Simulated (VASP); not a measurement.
# Sn2TeS with PBEsol + D3(BJ): from relaxation to properties, part 2 of 5

Aim: relax Sn2TeS, then compute properties on the relaxed cell. The cell is invented: it takes the structure of COD entry 1537798, SnS (space group 225 there), with some of its atoms replaced by other elements, volume scaled by an estimate. It may not be a known or stable phase.

VASP 6.6.1, plane waves and PAW; the level of theory is named at each step.

So far, gap on the k-mesh (eV): step 2 (rough relaxation of the start cell) 0.220. The relaxed cell has a = 4.230, c = 5.912 Å (conventional setting).

### Step 3. Relaxing cell and atoms (PBEsol + D3(BJ))

Level of this step: PBEsol with D3(BJ); plane waves and PAW (Te, Sn_d, S); invented cell (VASP).

Properties are meant for the cell that this level of theory prefers, so cell and atoms are relaxed first (ISIF = 3) until forces and stress are small; EDIFFG sets the threshold.

INCAR

```
SYSTEM = Sn2TeS
PREC = Accurate
ENCUT = 400
EDIFF = 1E-06
NELM = 100
ISMEAR = 0
SIGMA = 0.05
LREAL = .FALSE.
ALGO = Normal
GGA = PS
IVDW = 12
NBANDS = 26
LORBIT = 11
LWAVE = .FALSE.
LCHARG = .FALSE.
KPAR = 2
IBRION = 2
NSW = 60
ISIF = 3
EDIFFG = -0.01
```

POSCAR

```
Sn2TeS
1.0
    4.2300749366      0.0000000000      0.0000000000
    0.0000000000      4.2300749366      0.0000000000
    0.0000000000      0.0000000000      5.9124893853
Te Sn S
1 2 1
Direct
    0.5000000000      0.5000000000      0.5000000000
    0.5000000000      0.5000000000      0.0000000000
    0.0000000000      0.0000000000      0.5000000000
    0.0000000000      0.0000000000      0.0000000000
```

KPOINTS

```
Automatic mesh
0
Gamma
5 5 4
0 0 0
```

PAW data sets: Te, Sn_d and S (PBE family, release 64).

Command:

```sh
> mpirun -np 2 vasp_std
```

Output:

```text
[banner, memory and clock lines left out]
running    2 mpi-ranks, on    1 nodes
 distrk:  each k-point on    1 cores,    2 groups
 distr:  one band on    1 cores,    1 groups

 POSCAR found type information on POSCAR TeSnS
 POSCAR found :  3 types and       4 ions
 [... a notice as in an earlier step ...]

 LDA part: xc-table for (Slater+PW92), standard interpolation
 POSCAR, INCAR and KPOINTS ok, starting setup
 FFT: planning ... GRIDC
 FFT: planning ... GRID_SOFT
 FFT: planning ... GRID
 WAVECAR not read
 entering main loop
       N       E                     dE             d eps       ncg     rms          rms(c)
DAV:   1     0.316056219057E+03    0.31606E+03   -0.16835E+04   946   0.166E+03
DAV:   2     0.222158843755E+02   -0.29384E+03   -0.28829E+03   962   0.425E+02
DAV:   3    -0.159919674995E+02   -0.38208E+02   -0.37503E+02  1166   0.145E+02
DAV:   4    -0.177045264636E+02   -0.17126E+01   -0.17059E+01  1102   0.319E+01
DAV:   5    -0.177547840124E+02   -0.50258E-01   -0.50241E-01  1364   0.562E+00    0.894E+00
DAV:   6    -0.174148416519E+02    0.33994E+00   -0.10134E+00  1244   0.621E+00    0.554E+00
DAV:   7    -0.174168969927E+02   -0.20553E-02   -0.21616E-01  1052   0.230E+00    0.202E+00
DAV:   8    -0.174143451300E+02    0.25519E-02   -0.20188E-02  1142   0.902E-01    0.252E-01
DAV:   9    -0.174142017831E+02    0.14335E-03   -0.30261E-03  1178   0.292E-01    0.137E-01
DAV:  10    -0.174142763588E+02   -0.74576E-04   -0.49305E-04  1116   0.120E-01    0.755E-02
DAV:  11    -0.174142915738E+02   -0.15215E-04   -0.86540E-05  1096   0.498E-02    0.251E-02
DAV:  12    -0.174142909290E+02    0.64478E-06   -0.20301E-05  1002   0.282E-02    0.116E-02
DAV:  13    -0.174142909668E+02   -0.37749E-07   -0.25104E-06   794   0.117E-02
   1 F= -.18874037E+02 E0= -.18873941E+02  d E =-.188740E+02
 curvature:   0.00 expect dE= 0.000E+00 dE for cont linesearch  0.000E+00
 trial: gam= 0.00000 g(F)=  0.000E+00 g(S)=  0.142E-01 ort = 0.000E+00 (trialstep = 0.100E+01)
 search vector abs. value=  0.142E-01
 bond charge predicted
       N       E                     dE             d eps       ncg     rms          rms(c)
DAV:   1    -0.175042431499E+02   -0.89952E-01   -0.20350E+00  1064   0.123E+01    0.133E+00
DAV:   2    -0.174551376478E+02    0.49106E-01   -0.10368E-01  1118   0.328E+00    0.734E-01
DAV:   3    -0.174322513261E+02    0.22886E-01   -0.54684E-02  1162   0.242E+00    0.165E-01
DAV:   4    -0.174321578440E+02    0.93482E-04   -0.48910E-03  1040   0.621E-01    0.141E-01
DAV:   5    -0.174320607685E+02    0.97075E-04   -0.35815E-04  1210   0.166E-01    0.414E-02
DAV:   6    -0.174320495232E+02    0.11245E-04   -0.10294E-04  1154   0.108E-01    0.119E-02
DAV:   7    -0.174320493895E+02    0.13367E-06   -0.62085E-06  1096   0.173E-02
   2 F= -.18879275E+02 E0= -.18878496E+02  d E =-.523811E-02
[...]
3 F= -.18879583E+02 E0= -.18879003E+02  d E =-.554655E-02
[...]
4 F= -.18879582E+02 E0= -.18878986E+02  d E =-.554472E-02
[...]
5 F= -.18879591E+02 E0= -.18878951E+02  d E =-.971949E-05
 trial-energy change:   -0.000010  1 .order   -0.000002   -0.000057    0.000053
 step:   0.5947(harm=  0.4994)  dis= 0.00000  next Energy=   -18.879601 (dE=-0.195E-04)
 bond charge predicted
       N       E                     dE             d eps       ncg     rms          rms(c)
DAV:   1    -0.174290495083E+02   -0.81527E-03   -0.20189E-03  1148   0.551E-01    0.561E-02
DAV:   2    -0.174289826858E+02    0.66823E-04   -0.14367E-04  1128   0.149E-01    0.233E-02
DAV:   3    -0.174289652860E+02    0.17400E-04   -0.46814E-05  1156   0.808E-02    0.605E-03
DAV:   4    -0.174289634513E+02    0.18347E-05   -0.24957E-06   668   0.110E-02    0.333E-03
DAV:   5    -0.174289628612E+02    0.59013E-06   -0.42921E-07   472   0.520E-03
   6 F= -.18879597E+02 E0= -.18878974E+02  d E =-.152517E-04
 curvature:  -0.25 expect dE=-0.216E-05 dE for cont linesearch -0.218E-06
 trial: gam=-0.09176 g(F)=  0.308E-65 g(S)=  0.880E-05 ort = 0.736E-05 (trialstep = 0.890E+00)
 search vector abs. value=  0.796E-05
 reached required accuracy - stopping structural energy minimisation
```

The job ended after 46 s (2 MPI ranks of AMD EPYC 7R43, shared host; peak memory 0.34 GiB; 90 s of CPU time).

Parts of OUTCAR (step 3):

```text
  LATTYP: Found a simple tetragonal cell.
 ALAT       =     4.2300749366
 C/A-ratio  =     1.3977268663

The static configuration has the point symmetry D_4h.

 Found     18 irreducible k-points:

   k-points           NKPTS =     18   k-points in BZ     NKDIM =     18   number of bands    NBANDS=     26

   dimension x,y,z NGX =    28 NGY =   28 NGZ =   40
   dimension x,y,z NGXF=    56 NGYF=   56 NGZF=   80

   ENCUT  =  400.0 eV  29.40 Ry    5.42 a.u.   6.90  6.90  9.64*2*pi/ulx,y,z

   NELECT =      40.0000    total number of electrons

 Edisp (eV)   -1.45136

 E-fermi :   7.1405

 k-point     1 :       0.0000    0.0000    0.0000
  band No.  band energies     occupation
    ...
     16       3.1590      2.00000
     17       3.1590      2.00000
     18       4.7470      2.00000
     19       4.7483      2.00000
     20       4.7483      2.00000
     21       9.4540      0.00000
     22      10.9739      0.00000
     23      11.1327      0.00000
     24      11.1327      0.00000
     25      12.4363      0.00000
    ...

 k-point     2 :       0.2000    0.0000    0.0000
  band No.  band energies     occupation
    ...
     16       3.4946      2.00000
     17       4.1075      2.00000
     18       4.3591      2.00000
     19       4.9758      2.00000
     20       5.9159      2.00000
     21       9.5379      0.00000
     22       9.7103      0.00000
     23      10.3659      0.00000
     24      10.5786      0.00000
     25      11.1924      0.00000
    ...

 Edisp (eV)   -1.45063

  Total      -0.00306    -0.00306    -0.02667     0.00000     0.00000    -0.00000
  in kB      -0.04603    -0.04603    -0.40140     0.00000     0.00000    -0.00000
  external pressure =       -0.16 kB  Pullay stress =        0.00 kB

  energy-cutoff  :      400.00
  volume of cell :      106.44
      direct lattice vectors                 reciprocal lattice vectors
     4.221174913  0.000000000  0.000000000     0.236900868  0.000000000  0.000000000
     0.000000000  4.221174913  0.000000000     0.000000000  0.236900868 -0.000000000
     0.000000000  0.000000000  5.973676788    -0.000000000 -0.000000000  0.167401089

 POSITION                                       TOTAL-FORCE (eV/Angst)
 -----------------------------------------------------------------------------------
      2.11059      2.11059      2.98684         0.000000     -0.000000      0.000000
      2.11059      2.11059      0.00000         0.000000      0.000000      0.000000
      0.00000      0.00000      2.98684         0.000000     -0.000000      0.000000
      0.00000      0.00000      0.00000         0.000000      0.000000      0.000000
 -----------------------------------------------------------------------------------
    total drift:                                0.000000      0.000000      0.000000

  FREE ENERGIE OF THE ION-ELECTRON SYSTEM (eV)
  ---------------------------------------------------
  free  energy   TOTEN  =       -18.8795968091 eV

  energy  without entropy=      -18.8783502927  energy(sigma->0) =      -18.87897355

 total charge
# of ion       s       p       d       tot
------------------------------------------
    1        1.390   2.006   0.051   3.448
    2        1.371   0.696   9.995  12.061
    3        1.362   0.795  10.007  12.164
    4        1.360   2.244   0.000   3.604
--------------------------------------------------
tot          5.483   5.741  20.053  31.277

[... 2 parts as in an earlier step ...]

[... 7 further parts left out ...]
```

This mesh shows a gap, but another run on the same cell finds none, so it misses the points where the bands meet.

Relaxation path:

```
step  energy less that of the first step (eV)  largest force (eV/Å)  pressure (GPa)  volume (Å³)
   1                                   0.0000                0.0000            0.35       105.80
   2                                  -0.0052                0.0000           -0.13       106.69
   3                                  -0.0055                0.0000           -0.05       106.51
   4                                  -0.0055                0.0000           -0.06       106.53
   5                                  -0.0056                0.0000            0.05       106.39
   6                                  -0.0056                0.0000           -0.02       106.44
```

```
conventional cell, symmetrised  before  after  change
                         a (Å)   4.230  4.221  -0.2 %
                         b (Å)   4.230  4.221  -0.2 %
                         c (Å)   5.912  5.974  +1.0 %
              volume (Å³/atom)   26.45  26.61  +0.6 %
```

The relaxed structure:

```cif
data_structure
_symmetry_space_group_name_H-M 'P 1'
_symmetry_Int_Tables_number 1
_cell_length_a 4.2212
_cell_length_b 4.2212
_cell_length_c 5.9737
_cell_angle_alpha 90.000
_cell_angle_beta 90.000
_cell_angle_gamma 90.000
_cell_volume 106.44
loop_
_atom_site_label
_atom_site_type_symbol
_atom_site_fract_x
_atom_site_fract_y
_atom_site_fract_z
_atom_site_occupancy
Te1 Te 0.50000 0.50000 0.50000 1
Sn2 Sn 0.50000 0.50000 0.00000 1
Sn3 Sn 0.00000 0.00000 0.50000 1
S4 S 0.00000 0.00000 0.00000 1
```

This step gave:

* irreducible k-points: 18
* free energy (TOTEN): -18.88 eV
* energy at zero smearing: -18.88 eV
* Fermi energy: 7.141 eV
* pressure: -0.01645 GPa
* SCF cycles over all ionic steps: 40

It ends with forces that vanish by symmetry and a pressure of -0.02 GPa.

### Step 4. Density, ELF and potential (PBEsol + D3(BJ))

A single point on the relaxed cell gives a clean self-consistent state, with density, ELF and potential written out.

INCAR, as its differences from that of step 3:

```diff
@@ -14,7 +14,5 @@
 LWAVE = .FALSE.
-LCHARG = .FALSE.
-KPAR = 2
-IBRION = 2
-NSW = 60
-ISIF = 3
-EDIFFG = -0.01
+LCHARG = .TRUE.
+ISIF = 2
+LELF = .TRUE.
+LVHAR = .TRUE.
```

POSCAR

```
Sn2TeS
1.0
    4.2211749133      0.0000000000      0.0000000000
    0.0000000000      4.2211749133      0.0000000000
    0.0000000000      0.0000000000      5.9736767881
Te Sn S
1 2 1
Direct
    0.5000000000      0.5000000000      0.5000000000
    0.5000000000      0.5000000000      0.0000000000
    0.0000000000      0.0000000000      0.5000000000
    0.0000000000      0.0000000000      0.0000000000
```

KPOINTS is that of step 3.

Command:

```sh
> mpirun -np 2 vasp_std
```

Output:

```text
[banner, memory and clock lines left out]
running    2 mpi-ranks, on    1 nodes
 distrk:  each k-point on    2 cores,    1 groups
 distr:  one band on    1 cores,    2 groups

 POSCAR found type information on POSCAR TeSnS
 POSCAR found :  3 types and       4 ions
 [... a notice as in an earlier step ...]

 LDA part: xc-table for (Slater+PW92), standard interpolation
 POSCAR, INCAR and KPOINTS ok, starting setup
 FFT: planning ... GRIDC
 FFT: planning ... GRID_SOFT
 FFT: planning ... GRID
 WAVECAR not read
 entering main loop
       N       E                     dE             d eps       ncg     rms          rms(c)
DAV:   1     0.302430426975E+03    0.30243E+03   -0.16908E+04   960   0.164E+03
DAV:   2     0.206776397198E+02   -0.28175E+03   -0.27577E+03   976   0.410E+02
DAV:   3    -0.162264142210E+02   -0.36904E+02   -0.35908E+02  1148   0.142E+02
DAV:   4    -0.177236895031E+02   -0.14973E+01   -0.14849E+01  1100   0.300E+01
DAV:   5    -0.177726266334E+02   -0.48937E-01   -0.48750E-01  1358   0.549E+00    0.880E+00
DAV:   6    -0.174297911110E+02    0.34284E+00   -0.10352E+00  1266   0.615E+00    0.544E+00
DAV:   7    -0.174316266730E+02   -0.18356E-02   -0.20996E-01  1054   0.220E+00    0.202E+00
DAV:   8    -0.174292416987E+02    0.23850E-02   -0.19304E-02  1168   0.888E-01    0.240E-01
DAV:   9    -0.174290844523E+02    0.15725E-03   -0.28229E-03  1216   0.285E-01    0.135E-01
DAV:  10    -0.174291640254E+02   -0.79573E-04   -0.48153E-04  1128   0.118E-01    0.754E-02
DAV:  11    -0.174291777288E+02   -0.13703E-04   -0.81020E-05   978   0.462E-02    0.251E-02
DAV:  12    -0.174291773024E+02    0.42641E-06   -0.18620E-05   976   0.259E-02    0.103E-02
DAV:  13    -0.174291772825E+02    0.19956E-07   -0.25358E-06   820   0.127E-02
   1 F= -.18879811E+02 E0= -.18879188E+02  d E =-.124710E-02
```

The job ended after 15 s (2 MPI ranks; peak memory 0.27 GiB; 29 s of CPU time).

Parts of OUTCAR (step 4):

```text
  LATTYP: Found a simple tetragonal cell.
 ALAT       =     4.2211749133
 C/A-ratio  =     1.4151692149

The static configuration has the point symmetry D_4h.

 Found     18 irreducible k-points:

   ENCUT  =  400.0 eV  29.40 Ry    5.42 a.u.   6.88  6.88  9.74*2*pi/ulx,y,z

   NELECT =      40.0000    total number of electrons

 E-fermi :   7.1405

 k-point     1 :       0.0000    0.0000    0.0000
  band No.  band energies     occupation
    ...
     16       3.1589      2.00000
     17       3.1589      2.00000
     18       4.7468      2.00000
     19       4.7481      2.00000
     20       4.7481      2.00000
     21       9.4540      0.00000
     22      10.9739      0.00000
     23      11.1326      0.00000
     24      11.1326      0.00000
     25      12.4395      0.00000
    ...

 k-point     2 :       0.2000    0.0000    0.0000
  band No.  band energies     occupation
    ...
     16       3.4945      2.00000
     17       4.1074      2.00000
     18       4.3589      2.00000
     19       4.9756      2.00000
     20       5.9158      2.00000
     21       9.5379      0.00000
     22       9.7103      0.00000
     23      10.3659      0.00000
     24      10.5785      0.00000
     25      11.1923      0.00000
    ...

 Edisp (eV)   -1.45063

  Total      -0.00249    -0.00249    -0.01687     0.00000     0.00000     0.00000
  in kB      -0.03743    -0.03743    -0.25394     0.00000     0.00000     0.00000
  external pressure =       -0.11 kB  Pullay stress =        0.00 kB

  energy-cutoff  :      400.00
  volume of cell :      106.44
      direct lattice vectors                 reciprocal lattice vectors
     4.221174913  0.000000000  0.000000000     0.236900868  0.000000000  0.000000000
     0.000000000  4.221174913  0.000000000     0.000000000  0.236900868  0.000000000
     0.000000000  0.000000000  5.973676788     0.000000000  0.000000000  0.167401089

 POSITION                                       TOTAL-FORCE (eV/Angst)
 -----------------------------------------------------------------------------------
      2.11059      2.11059      2.98684         0.000000      0.000000      0.000000
      2.11059      2.11059      0.00000         0.000000      0.000000      0.000000
      0.00000      0.00000      2.98684         0.000000      0.000000      0.000000
      0.00000      0.00000      0.00000         0.000000      0.000000      0.000000
 -----------------------------------------------------------------------------------
    total drift:                                0.000000      0.000000      0.000000

  FREE ENERGIE OF THE ION-ELECTRON SYSTEM (eV)
  ---------------------------------------------------
  free  energy   TOTEN  =       -18.8798112304 eV

  energy  without entropy=      -18.8785641320  energy(sigma->0) =      -18.87918768

[... 5 parts as in an earlier step ...]

[... 6 further parts left out ...]
```

This step gave:

```yaml
scf_cycles: 13
pressure: -0.01096 GPa
```

Valence electrons inside each PAW sphere by angular momentum. Sphere charges, by row:

```
atom  s (e)  p (e)  d (e)  tot (e)
 Te1   1.39  2.006  0.051    3.448
 Sn2  1.371  0.696  9.995    12.06
 Sn3  1.362  0.795  10.01    12.16
  S4   1.36  2.244      0    3.604
```

ELF in the ac plane at fractional y = 0.000, with atoms of Sn and S within 0.2 Å of it. It is the smooth field of the valence electrons, not physical close to the nuclei.

Values, 19 rows by 14 columns, each cell a mean:
```
0.52 0.70 0.84 0.81 0.61 0.26 0.09 0.06 0.13 0.39 0.70 0.84 0.81 0.64
0.80 0.83 0.84 0.75 0.51 0.20 0.07 0.05 0.10 0.30 0.61 0.80 0.84 0.82
0.84 0.82 0.75 0.58 0.32 0.12 0.05 0.04 0.06 0.18 0.42 0.65 0.79 0.83
0.64 0.60 0.48 0.31 0.15 0.06 0.03 0.03 0.04 0.08 0.20 0.37 0.53 0.62
0.35 0.32 0.25 0.16 0.08 0.04 0.03 0.03 0.03 0.05 0.11 0.19 0.28 0.34
0.34 0.32 0.28 0.22 0.13 0.06 0.04 0.04 0.05 0.08 0.16 0.24 0.29 0.33
0.42 0.43 0.38 0.31 0.22 0.11 0.07 0.06 0.07 0.14 0.25 0.33 0.41 0.43
0.20 0.28 0.42 0.39 0.29 0.17 0.09 0.08 0.11 0.21 0.32 0.42 0.37 0.24
0.23 0.16 0.35 0.42 0.32 0.20 0.11 0.09 0.13 0.25 0.36 0.44 0.25 0.15
0.37 0.15 0.32 0.43 0.32 0.20 0.12 0.10 0.14 0.25 0.36 0.43 0.23 0.17
0.16 0.22 0.40 0.40 0.30 0.18 0.10 0.09 0.12 0.23 0.33 0.43 0.33 0.19
0.36 0.40 0.42 0.34 0.25 0.13 0.08 0.07 0.09 0.18 0.29 0.38 0.43 0.39
0.39 0.36 0.31 0.25 0.16 0.08 0.05 0.04 0.05 0.10 0.19 0.27 0.33 0.37
0.31 0.29 0.24 0.17 0.09 0.05 0.03 0.03 0.04 0.06 0.11 0.19 0.26 0.30
0.53 0.48 0.37 0.23 0.11 0.05 0.03 0.02 0.03 0.07 0.15 0.28 0.42 0.50
0.80 0.77 0.67 0.48 0.25 0.09 0.04 0.03 0.05 0.14 0.33 0.56 0.71 0.78
0.84 0.85 0.82 0.70 0.45 0.17 0.06 0.04 0.08 0.26 0.55 0.76 0.84 0.85
0.63 0.75 0.84 0.79 0.58 0.24 0.09 0.06 0.12 0.36 0.68 0.83 0.82 0.71
0.34 0.62 0.83 0.82 0.63 0.28 0.10 0.06 0.14 0.41 0.72 0.84 0.78 0.51
```
Columns run along a (4.2 Å), rows up along c (6.0 Å). Atoms in or near the plane, at fractional coordinates: Sn at (0.00, 0.50), S at (0.00, 0.00).

Valence density in the ac plane at fractional y = 0.000, with atoms of Sn and S within 0.2 Å of it. It is the smooth field of the valence electrons, not physical close to the nuclei.

Ten steps, logarithmic in the rise over the least value, from '_' (0 e/Å³) to '@' (11 e/Å³), each cell a mean:
```
--====--::..______..::======
++====--..________..::--====
==----::..__________..::--==
::::....______________..::::
::....________________....::
::::....______________..::::
++==--....__________..::--==
%%##++--....______..::--**##
@@%%**--::..______..::==##@@
@@@@##==::..______..::++%%@@
%%%%++--....______..::==**%%
**++--::..__________..::==**
--::::..____________....::--
::::..________________....::
::::....______________....::
----::..____________..::::--
====--::..__________..--====
======--::________..::--====
__====--::..______..::====--
```
Columns run along a (4.2 Å), rows up along c (6.0 Å). Atoms in or near the plane, at fractional coordinates: Sn at (0.00, 0.50), S at (0.00, 0.00).

Electrostatic potential energy in the ac plane at fractional y = 0.000, with atoms of Sn and S within 0.2 Å of it. With pseudopotentials it is smooth inside the atoms' cores, unlike the true potential.

Ten even steps from '0' (-94 eV) to '9' (3 eV), each cell a mean:
```
01699999999841
35899999999974
88999999999998
99999999999999
99999999999999
89999999999999
66899999999976
12589999999742
00379999999620
00379999998610
01589999999731
45799999999864
88999999999998
99999999999999
99999999999999
99999999999999
57899999999986
12699999999852
01589999999830
```
Columns run along a (4.2 Å; values clipped at the 3rd and 97th percentile), rows up along c (6.0 Å). Atoms in or near the plane, at fractional coordinates: Sn at (0.00, 0.50), S at (0.00, 0.00).

In this run the pressure is -0.01 GPa, small enough to go on.

(Continued in part 3 of 5.)

[Lines on the potential files, build, host, timing and source positions are cut from VASP's logs without a mark.]

[Logs are printed without paths, hosts, clocks, repeated set-up lines and the standing remarks that a program may print on its own settings, such as how far it seeks lower states.]

[Hosts, paths, dates, database ids (printed as entryN), source tags and the programs' standing remarks are cut or masked in the printed files.]

[A measured line is paired with the nearest computed mode of its activity, which favours agreement.]

[In band tables of VASP the shares of atoms and orbitals are scaled to a sum of 1 inside the atoms' spheres.]
